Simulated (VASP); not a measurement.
Write the native input for VASP 6.6.1 that does the following.

```yaml
Task: single point
Functional: LDA
Potentials_or_basis: VASP PAW LDA potentials, release 64 (Sc_sv, Hg)
Cutoff: 520 eV
k_mesh: 9 × 9 × 9
Occupations: methfessel-paxton, width 0.1 eV
Spin: no spin polarisation
Dipole_correction: no
Further_INCAR_settings: ALGO = Normal; EDIFF = 1e-06; NBANDS = 18
```

The structure of ScHg lies in POSCAR:

```
ScHg
1.0
    3.4800000000      0.0000000000      0.0000000000
    0.0000000000      3.4800000000      0.0000000000
    0.0000000000      0.0000000000      3.4800000000
Sc Hg
1 1
Direct
    0.5000000000      0.5000000000      0.5000000000
    0.0000000000      0.0000000000      0.0000000000
```

The input as run:

INCAR

```
SYSTEM = ScHg
PREC = Accurate
ENCUT = 520
EDIFF = 1E-6
ISMEAR = 1
SIGMA = 0.1
LREAL = .FALSE.
LASPH = .TRUE.
NELM = 80
ALGO = Normal
ISIF = 2
LWAVE = .FALSE.
LCHARG = .FALSE.
GGA = CA
NBANDS = 18
```

KPOINTS

```
regular mesh
0
G
  9 9 9
  0 0 0
```

Potentials or basis: VASP PAW LDA potentials, release 64 (Sc_sv, Hg).

The run is started by

```console
$ cat potpaw_LDA.64/Sc_sv/POTCAR potpaw_LDA.64/Hg/POTCAR > POTCAR
$ mpirun -np 1 vasp_std > vasp.out
```

Results of the run:

The pressure is -3.6 GPa. The band gap on the k mesh is none (metal or under the smearing width).

It took 12 s on 1 thread of Intel(R) Xeon(R) 6975P-C (Granite Rapids), on a shared host, peak memory 0.15 GiB.
